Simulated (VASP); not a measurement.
# CdPd (Pmmm) in VASP: a series of runs

Runs on CdPd. Level: r2SCAN. Tasks: single point.

Everything below comes from runs of VASP 6.6.1. Logs are shortened: lines on timing, memory, paths and dates and some standing lists are left out, and cuts for length are marked.

## (1) The cell of the first run

The structure is orthorhombic, space group Pmmm (No. 47). Conventional cell: a = 2.801 Å, b = 3.028 Å, c = 3.631 Å, α = 90.00°, β = 90.00°, γ = 90.00°. Cd (site symmetry mmm) has 8 Pd at 2.75 Å and 6 Cd at 2.80 to 3.63 Å within 3.7 Å. Within 3.7 Å of Pd (site symmetry mmm) lie 8 Cd at 2.75 Å and 6 Pd at 2.80 to 3.63 Å.

## (2) Single point, r2SCAN (strain -0.0750 x Voigt [1, 0, 0, 0, 0, 0])

File POSCAR:

```
CdPd
1.0
    2.8005300000      0.0000000000      0.0000000000
    0.0000000000      3.0276000000      0.0000000000
    0.0000000000      0.0000000000      3.6310000000
Cd Pd
1 1
Direct
    0.0000000000      0.0000000000      0.0000000000
    0.5000000000      0.5000000000      0.5000000000
```

File INCAR.step1:

```
SYSTEM = CdPd
ALGO = Normal
EDIFF = 1E-4
ENCUT = 520
GGA = PE
ISMEAR = 0
LASPH = .True.
LCHARG = .False.
LREAL = .False.
LWAVE = .True.
NBANDS = 18
NELM = 80
PREC = Accurate
SIGMA = 0.15
```

File INCAR.step2:

```
SYSTEM = CdPd
ALGO = Normal
EDIFF = 1E-6
ENCUT = 520
ISIF = 2
ISMEAR = 0
ISTART = 1
LASPH = .True.
LCHARG = .True.
LELF = .True.
LMIXTAU = .True.
LREAL = .False.
LVHAR = .True.
LWAVE = .False.
METAGGA = R2SCAN
NBANDS = 18
NELM = 80
PREC = Accurate
SIGMA = 0.15
```

File KPOINTS:

```
k-points
0
Gamma
  16 16 14
  0 0 0
```

Potentials or basis: VASP PAW PBE potentials, release 64 (Cd, Pd).

Run with:

```bash
> cat potpaw_PBE.64/Cd/POTCAR potpaw_PBE.64/Pd/POTCAR > POTCAR
> cp INCAR.step1 INCAR
> mpirun -np 1 vasp_std > vasp.out
> cp INCAR.step2 INCAR
> mpirun -np 1 vasp_std > vasp.out
```

OUTCAR:

```text
SYSTEM = CdPd
   EDIFF = 1E-6
   ENCUT = 520
   ISIF = 2
   ISMEAR = 0
   ISTART = 1
   LASPH = .True.
   LREAL = .False.
   METAGGA = R2SCAN
   NELM = 80
   PREC = Accurate

 ion  position               nearest neighbor table
   1  0.000  0.000  0.000-   2 2.75   2 2.75   2 2.75   2 2.75   2 2.75   2 2.75   2 2.75   2 2.75

   2  0.500  0.500  0.500-   1 2.75   1 2.75   1 2.75   1 2.75   1 2.75   1 2.75   1 2.75   1 2.75

  LATTYP: Found a simple orthorhombic cell.
 ALAT       =     2.8005300000
 B/A-ratio  =     1.0810810811
 C/A-ratio  =     1.2965402977

  Lattice vectors:

 A1 = (   2.8005300000,   0.0000000000,   0.0000000000)
 A2 = (   0.0000000000,   3.0276000000,   0.0000000000)
 A3 = (   0.0000000000,   0.0000000000,   3.6310000000)

Analysis of symmetry for initial positions (statically):
=====================================================================
 Subroutine PRICEL returns:
 Original cell was already a primitive cell.

 Routine SETGRP: Setting up the symmetry group for a
 simple orthorhombic supercell.

 Subroutine GETGRP returns: Found  8 space group operations
 (whereof  8 operations were pure point group operations)
 out of a pool of  8 trial point group operations.

The static configuration has the point symmetry D_2h.

Analysis of symmetry for dynamics (positions and initial velocities):
=====================================================================
 Subroutine PRICEL returns:
 Original cell was already a primitive cell.

 Routine SETGRP: Setting up the symmetry group for a
 simple orthorhombic supercell.

 Subroutine GETGRP returns: Found  8 space group operations
 (whereof  8 operations were pure point group operations)
 out of a pool of  8 trial point group operations.

The dynamic configuration has the point symmetry D_2h.

 Subroutine INISYM returns: Found  8 space group operations
 (whereof  8 operations are pure point group operations),
 and found     1 'primitive' translations

----------------------------------------------------------------------------------------

                                     Primitive cell

  volume of cell :      30.7868

  direct lattice vectors                    reciprocal lattice vectors
     2.800530000  0.000000000  0.000000000     0.357075268  0.000000000  0.000000000
     0.000000000  3.027600000  0.000000000     0.000000000  0.330294623  0.000000000
     0.000000000  0.000000000  3.631000000     0.000000000  0.000000000  0.275406224
[... 77 lines left out ...]
   ICHARG =      0    charge: 1-file 2-atom 10-const
   ISPIN  =      1    spin polarized calculation?
   LNONCOLLINEAR =      F non collinear calculations
   LSORBIT =      F    spin-orbit coupling
   LASPH  =      T    aspherical Exc in radial PAW
   ENCUT  =  520.0 eV  38.22 Ry    6.18 a.u.   5.21  5.63  6.75*2*pi/ulx,y,z
   NELM   =     80;   NELMIN=  2; NELMDL=  0     # of ELM steps
   EDIFF  = 0.1E-05   stopping-criterion for ELM
   LREAL  =      F    real-space projection
   EDIFFG = 0.1E-04   stopping-criterion for IOM
   NSW    =      0    number of steps for IOM
   IBRION =     -1    ionic relax: 0-MD 1-quasi-New 2-CG
   NFREE  =      0    steps in history (QN), initial steepest desc. (CG)
   ISIF   =      2    stress and relaxation
   ISYM   =      2    0-nonsym 1-usesym 2-fastsym
   POTIM  = 0.5000    time-step for ionic-motion
   TEBEG  =    0.0;   TEEND  =   0.0 temperature during run
   PSTRESS=    0.0 pullay stress
   NELECT =      22.0000    total number of electrons
   NUPDOWN=      -1.0000    fix difference up-down
   EMIN   =  10.00;   EMAX   =-10.00  energy-range for DOS
   EFERMI =   0.00;   METHOD = LEGACY
   ISMEAR =     0;   SIGMA  =   0.15  broadening in eV -4-tet -1-fermi 0-gaus
   EFERMI_NEDOS =   21; number of points for ismear=-14 and -15
   IALGO  =     38    algorithm
   IMIX   =      4    mixing-type and parameters
     AMIX     =   0.40;   BMIX     =  1.00
     AMIX_MAG =   1.60;   BMIX_MAG =  1.00
  volume/ion in A,a.u.               =      15.39       103.88
  Fermi-wavevector in a.u.,A,eV,Ry     =   1.463617  2.765835 29.146050  2.142174
  Thomas-Fermi vector in A             =   2.579690
   LORBIT       =      0    0 simple, 1 ext, 2 COOP (PROOUT), +10 PAW based schemes
   METAGGA = R2SCAN    functional components
   LHFCALC =     F    Hartree Fock is set to
   AEXX    =    0.0000 exact exchange contribution
   IVDW    =     0    specifies the selected vdW correction
   LEPSILON=     F    determine dielectric tensor
   LRPA    =     F    only Hartree local field effects (RPA)
 non-spin polarized calculation
 Gauss-broadening in eV      SIGMA  =   0.15
  energy-cutoff  :      520.00
  volume of cell :       30.79
 maximum number of plane-waves:       846
 NGX is ok and might be reduce to    24
   NGX = 11   NGY = 11   NGZ = 13

 number of electron      22.0000000 magnetization

 Free energy of the ion-electron system (eV)
  ---------------------------------------------------
  ext. energy  EPLUGINS =         0.00000000
  ---------------------------------------------------
  free energy    TOTEN  =       -43.73214600 eV

  energy without entropy =      -43.72652789  energy(sigma->0) =      -43.72933695

 E-fermi :   7.3125     XC(G=0): -13.8769

 val. band max:        7.3054976515   @ k =   0.0625   0.1250   0.2857
 cond. band min:       7.3181208198   @ k =   0.0000   0.5000   0.0000
 fundamental gap:      0.0126231683
 Fermi energy:         7.3125253653

 k-point     1 :       0.0000    0.0000    0.0000
  band No.  band energies     occupation
      1      -3.1903      2.00000
      2      -2.8314      2.00000
      3      -2.1623      2.00000
      4      -1.8706      2.00000
      5      -1.6072      2.00000
      6      -1.3856      2.00000
[... 481 lines left out ...]
      5      -1.7785      2.00000
      6       0.3017      2.00000
[... 10 lines left out ...]
     17      23.5270      0.00000
     18      24.4667      0.00000

 [... further k-points ...]
[... 5 lines left out ...]
  --------------------------------------------------------------------------------------
  -------------------------------------------------------------------------------------
  Total        4.8233875      2.4354394      3.0731986      0.0000000      0.0000000      0.0000000
  in kB      251.0138950    126.7426961    159.9323176      0.0000000      0.0000000      0.0000000
  external PRESSURE =     179.2296363 kB  Pullay stress =       0.0000000 kB

 VOLUME and BASIS-vectors are now :
 -----------------------------------------------------------------------------
  energy-cutoff  :      520.00
  volume of cell :       30.79
      direct lattice vectors                 reciprocal lattice vectors
     2.800530000  0.000000000  0.000000000     0.357075268  0.000000000  0.000000000
     0.000000000  3.027600000  0.000000000     0.000000000  0.330294623  0.000000000
     0.000000000  0.000000000  3.631000000     0.000000000  0.000000000  0.275406224

 POSITION                                       TOTAL-FORCE (eV/Angst)
 -----------------------------------------------------------------------------------
      0.00000      0.00000      0.00000         0.000000      0.000000      0.000000
      1.40027      1.51380      1.81550         0.000000      0.000000      0.000000
 -----------------------------------------------------------------------------------
    total drift:                                0.000000      0.000000     -0.000000

  FREE ENERGIE OF THE ION-ELECTRON SYSTEM (eV)
  ---------------------------------------------------
  free  energy   TOTEN  =       -43.7321459993 eV

  energy  without entropy=      -43.7265278924  energy(sigma->0) =      -43.72933695
```

OUTCAR.step1:

```text
SYSTEM = CdPd
   EDIFF = 1E-4
   ENCUT = 520
   GGA = PE
   ISMEAR = 0
   LASPH = .True.
   LREAL = .False.
[... 728 lines left out ...]
      0.00000      0.00000      0.00000         0.000000      0.000000      0.000000
      1.40027      1.51380      1.81550         0.000000      0.000000      0.000000
 -----------------------------------------------------------------------------------
    total drift:                                0.000000      0.000000     -0.000000

  FREE ENERGIE OF THE ION-ELECTRON SYSTEM (eV)
  ---------------------------------------------------
  free  energy   TOTEN  =        -6.4711948216 eV

  energy  without entropy=       -6.4653650362  energy(sigma->0) =       -6.46827993
```

OSZICAR.step1:

```text
N       E                     dE             d eps       ncg     rms          rms(c)
DAV:   1     0.149427435929E+03    0.14943E+03   -0.12359E+04 24240   0.126E+03
DAV:   2    -0.362371795449E+01   -0.15305E+03   -0.14593E+03 24166   0.309E+02
DAV:   3    -0.674257018708E+01   -0.31189E+01   -0.31106E+01 26700   0.508E+01
DAV:   4    -0.675586579394E+01   -0.13296E-01   -0.13294E-01 25726   0.295E+00
DAV:   5    -0.675602692624E+01   -0.16113E-03   -0.16113E-03 25758   0.366E-01    0.951E+00
DAV:   6    -0.651293105409E+01    0.24310E+00   -0.35319E-01 27000   0.102E+01    0.673E+00
DAV:   7    -0.647551007149E+01    0.37421E-01   -0.11166E-01 25380   0.323E+00    0.210E+00
DAV:   8    -0.647196889498E+01    0.35412E-02   -0.21672E-02 24732   0.136E+00    0.571E-01
DAV:   9    -0.647119446067E+01    0.77443E-03   -0.34369E-03 24528   0.727E-01    0.101E-01
DAV:  10    -0.647119482164E+01   -0.36098E-06   -0.10634E-04 18492   0.876E-02
   1 F= -.64711948E+01 E0= -.64682799E+01  d E =-.582979E-02
```

Run time: 9.9 min. Hardware: 1 thread of Intel Xeon Platinum 8259CL at 2.50GHz (Skylake/Cascade Lake), shared host; peak memory 0.47 GiB.

What came out:

* Free energy: -43.7321 eV
* Pressure: 17.9 GPa
* Band gap on the k mesh: zero (bands 11 and 12 overlap by 6.89 eV)

Levels at points of the mesh, in eV from the Fermi level:
| k point | band 8 | band 9 | band 10 | band 11 | band 12 | band 13 | band 14 | band 15 |
| --- | --- | --- | --- | --- | --- | --- | --- | --- |
| (0.00, 0.00, 0.00) | -3.61 | -2.05 | -1.81 | -1.55 | 2.77 | 8.08 | 9.73 | 11.05 |
| (0.50, 0.00, 0.00) | -3.86 | -3.12 | -2.86 | -2.34 | 1.04 | 11.04 | 11.19 | 11.79 |
| (0.00, 0.50, 0.00) | -4.07 | -3.97 | -2.45 | -2.02 | 0.01 | 10.37 | 10.39 | 10.85 |
| (0.50, 0.50, 0.00) | -2.44 | -2.37 | -0.77 | -0.04 | 0.29 | 6.00 | 6.62 | 11.27 |
| (0.00, 0.00, 0.50) | -4.50 | -2.94 | -2.39 | -2.22 | -1.65 | 13.25 | 14.03 | 14.17 |
| (0.50, 0.00, 0.50) | -2.50 | -2.04 | -1.51 | -1.44 | -0.48 | 4.24 | 5.08 | 14.56 |
| (0.00, 0.50, 0.50) | -2.01 | -1.88 | -1.85 | -1.83 | -1.24 | 3.44 | 3.84 | 16.00 |
| (0.50, 0.50, 0.50) | -4.56 | -1.96 | -0.77 | 4.96 | 5.84 | 6.11 | 6.30 | 6.63 |

Caveat: the cell differs from its parent crystal (strain -0.0750 x Voigt [1, 0, 0, 0, 0, 0]); the stress differs along the axes, from 13 to 25 GPa; the PAW data sets were made with another functional, which shifts forces and pressure a little.

(Part 1 of 2 ends here.)
